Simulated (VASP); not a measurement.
# ScIn in VASP: reference runs

Aim: a first look at ScIn with PBE, on the cell as given.

All numbers are computed with VASP 6.6.1; they aren't measurements. Logs are shortened: lines on timing, memory, paths and dates and some standing lists are left out, and cuts for length are marked.

## (1) The undisturbed slab

The cell holds a slab with vacuum, 6 atoms: a = 3.195 Å, b = 3.195 Å, c = 25.949 Å, α = 90.00°, β = 90.00°, γ = 90.00°.

## (2) Single point, PBE (the (0 0 1) slab of ScIn, cut from the database cell, not relaxed)

Input file INCAR:

```
  PREC = Accurate
  ENCUT = 520
  EDIFF = 1E-7
  ISMEAR = -1
  SIGMA = 0.05
  LREAL = False
  LASPH = True
  NELM = 60
  ALGO = Normal
  ISIF = 2
  LWAVE = False
  LCHARG = False
  LDIPOL = True
  IDIPOL = 3
  DIPOL = 0.5 0.5 0.500
  GGA = PE
  NBANDS = 45
```

Input file KPOINTS:

```
regular mesh
0
Gamma
  8 8 1
```

Input file POSCAR:

```
ScIn
1.0
    3.1949435800      0.0000000000      0.0000000000
    0.0000000000      3.1949435800      0.0000000000
    0.0000000000      0.0000000000     25.9493383500
In Sc
3 3
Direct
    0.5000000000      0.5000000000      0.2890247103
    0.5000000000      0.5000000000      0.4578049421
    0.5000000000      0.5000000000      0.6265851738
    0.0000000000      0.0000000000      0.3734148262
    0.0000000000      0.0000000000      0.5421950579
    0.0000000000      0.0000000000      0.7109752897
```

Potentials or basis: VASP PAW PBE potentials, release 64 (In_d, Sc_sv).

Command:

```sh
> cat potpaw_PBE.64/In_d/POTCAR potpaw_PBE.64/Sc_sv/POTCAR > POTCAR
> mpirun -np 1 vasp_std > vasp.out
```

OUTCAR:

```text
PREC = Accurate
   ENCUT = 520
   EDIFF = 1E-7
   ISMEAR = -1
   LREAL = False
   LASPH = True
   NELM = 60
   ISIF = 2
   GGA = PE

 ion  position               nearest neighbor table
   1  0.500  0.500  0.289-   4 3.15   4 3.15   4 3.15   4 3.15
   2  0.500  0.500  0.458-   5 3.15   5 3.15   5 3.15   5 3.15   4 3.15   4 3.15   4 3.15   4 3.15

   3  0.500  0.500  0.627-   5 3.15   6 3.15   5 3.15   6 3.15   5 3.15   6 3.15   5 3.15   6 3.15

   4  0.000  0.000  0.373-   1 3.15   2 3.15   1 3.15   2 3.15   1 3.15   2 3.15   1 3.15   2 3.15

   5  0.000  0.000  0.542-   2 3.15   2 3.15   2 3.15   2 3.15   3 3.15   3 3.15   3 3.15   3 3.15

   6  0.000  0.000  0.711-   3 3.15   3 3.15   3 3.15   3 3.15

  LATTYP: Found a simple tetragonal cell.
 ALAT       =     3.1949435800
 C/A-ratio  =     8.1220020636

  Lattice vectors:

 A1 = (   3.1949435800,   0.0000000000,   0.0000000000)
 A2 = (   0.0000000000,   3.1949435800,   0.0000000000)
 A3 = (   0.0000000000,   0.0000000000,  25.9493383500)

Analysis of symmetry for initial positions (statically):
=====================================================================
 Subroutine PRICEL returns:
 Original cell was already a primitive cell.

 Routine SETGRP: Setting up the symmetry group for a
 simple tetragonal supercell.

 Subroutine GETGRP returns: Found  8 space group operations
 (whereof  8 operations were pure point group operations)
 out of a pool of 16 trial point group operations.

The static configuration has the point symmetry C_4v.

Analysis of symmetry for dynamics (positions and initial velocities):
=====================================================================
 Subroutine PRICEL returns:
 Original cell was already a primitive cell.

 Routine SETGRP: Setting up the symmetry group for a
 simple tetragonal supercell.

 Subroutine GETGRP returns: Found  8 space group operations
 (whereof  8 operations were pure point group operations)
 out of a pool of 16 trial point group operations.

The dynamic configuration has the point symmetry C_4v.

 Subroutine INISYM returns: Found  8 space group operations
 (whereof  8 operations are pure point group operations),
 and found     1 'primitive' translations

----------------------------------------------------------------------------------------

                                     Primitive cell

  volume of cell :     264.8821
[... 95 lines left out ...]
   POTIM  = 0.5000    time-step for ionic-motion
   TEBEG  =    0.0;   TEEND  =   0.0 temperature during run
   PSTRESS=    0.0 pullay stress
   NELECT =      72.0000    total number of electrons
   NUPDOWN=      -1.0000    fix difference up-down
   EMIN   =  10.00;   EMAX   =-10.00  energy-range for DOS
   EFERMI =   0.00;   METHOD = LEGACY
   ISMEAR =    -1;   SIGMA  =   0.05  broadening in eV -4-tet -1-fermi 0-gaus
   EFERMI_NEDOS =   21; number of points for ismear=-14 and -15
   IALGO  =     38    algorithm
   IMIX   =      4    mixing-type and parameters
     AMIX     =   0.40;   BMIX     =  1.00
     AMIX_MAG =   1.60;   BMIX_MAG =  1.00
  volume/ion in A,a.u.               =      44.15       297.92
  Fermi-wavevector in a.u.,A,eV,Ry     =   1.060477  2.004012 15.301281  1.124612
  Thomas-Fermi vector in A             =   2.195860
   LORBIT       =      0    0 simple, 1 ext, 2 COOP (PROOUT), +10 PAW based schemes
   GGA     = PE    functional components
   LHFCALC =     F    Hartree Fock is set to
   AEXX    =    0.0000 exact exchange contribution
   IVDW    =     0    specifies the selected vdW correction
   LEPSILON=     F    determine dielectric tensor
   LRPA    =     F    only Hartree local field effects (RPA)
 non-spin polarized calculation
  energy-cutoff  :      520.00
  volume of cell :      264.88
 maximum number of plane-waves:      7216
 NGX is ok and might be reduce to    24
   NGX = 11   NGY = 11   NGZ = 97

 dipolmoment           0.000000      0.000000      0.143046 electrons x Angstroem

 number of electron      72.0000027 magnetization

 dipolmoment           0.000000      0.000000     -0.023965 electrons x Angstroem

 Free energy of the ion-electron system (eV)
  ---------------------------------------------------
  ext. energy  EPLUGINS =         0.00000000
  ---------------------------------------------------
  free energy    TOTEN  =       -27.21258244 eV

  energy without entropy =      -27.14893217  energy(sigma->0) =      -27.18075731

 E-fermi :   1.5821     XC(G=0):  -6.1945

 val. band max:        1.5596229404   @ k =   0.1250   0.0000   0.0000
 cond. band min:       1.5914537694   @ k =   0.5000   0.0000   0.0000
 fundamental gap:      0.0318308290
 Fermi energy:         1.5821136464

 k-point     1 :       0.0000    0.0000    0.0000
  band No.  band energies     occupation
      1     -48.4536      2.00000
      2     -48.1593      2.00000
      3     -48.1396      2.00000
      4     -27.1974      2.00000
      5     -26.8946      2.00000
      6     -26.8946      2.00000
[... 709 lines left out ...]
     44       3.6241      0.00000
     45       3.6270      0.00000

------------------------ aborting loop because EDIFF is reached ----------------------------------------

 vacuum level on the upper side and lower side of the slab       (xc-potential included)        -0.639        -0.201

  FORCE on cell =-STRESS in cart. coord.  units (eV):
  Direction    XX          YY          ZZ          XY          YZ          ZX
  --------------------------------------------------------------------------------------
  -------------------------------------------------------------------------------------
  Total       -0.0790795     -0.0790795     -0.7700858      0.0000000      0.0000000      0.0000000
  in kB       -0.4783234     -0.4783234     -4.6579739      0.0000000      0.0000000      0.0000000
  external PRESSURE =      -1.8715402 kB  Pullay stress =       0.0000000 kB

 VOLUME and BASIS-vectors are now :
 -----------------------------------------------------------------------------
  energy-cutoff  :      520.00
  volume of cell :      264.88
      direct lattice vectors                 reciprocal lattice vectors
     3.194943580  0.000000000  0.000000000     0.312994573  0.000000000  0.000000000
     0.000000000  3.194943580  0.000000000     0.000000000  0.312994573  0.000000000
     0.000000000  0.000000000 25.949338350     0.000000000  0.000000000  0.038536628

 POSITION                                       TOTAL-FORCE (eV/Angst)
 -----------------------------------------------------------------------------------
      1.59747      1.59747      7.50000        -0.000000      0.000000      0.091527
      1.59747      1.59747     11.87974         0.000000      0.000000      0.007854
      1.59747      1.59747     16.25947         0.000000      0.000000      0.104138
      0.00000      0.00000      9.68987        -0.000000      0.000000     -0.087764
      0.00000      0.00000     14.06960        -0.000000      0.000000      0.042332
      0.00000      0.00000     18.44934        -0.000000      0.000000     -0.158086
 -----------------------------------------------------------------------------------
    total drift:                                0.000000     -0.000000     -0.002138

  FREE ENERGIE OF THE ION-ELECTRON SYSTEM (eV)
  ---------------------------------------------------
  free  energy   TOTEN  =       -27.2125824446 eV

  energy  without entropy=      -27.1489321737  energy(sigma->0) =      -27.18075731

 vacuum level on the upper side and lower side of the slab         5.033         5.443
```

stdout:

```text
POSCAR found type information on POSCAR InSc
 POSCAR found :  2 types and       6 ions
 scaLAPACK will be used
 LDA part: xc-table for (Slater+PW92), standard interpolation
 POSCAR, INCAR and KPOINTS ok, starting setup
 FFT: planning ... GRIDC
 FFT: planning ... GRID_SOFT
 FFT: planning ... GRID
 WAVECAR not read
 entering main loop
```

It took 12 min on 1 thread of AMD EPYC 7R43 (Zen 3), shared host; peak memory 0.37 GiB.

What came out:

```yaml
Free_energy: -27.2126 eV
Largest_force: 0.158 eV/Å
Band_gap_on_the_k_mesh: none (metal or under the smearing width)
```

Forces in eV/Å, atoms in the order of the input:
```
In   0.000  0.000  0.092
In   0.000  0.000  0.008
In   0.000  0.000  0.104
Sc   0.000  0.000 -0.088
Sc   0.000  0.000  0.042
Sc   0.000  0.000 -0.158
```
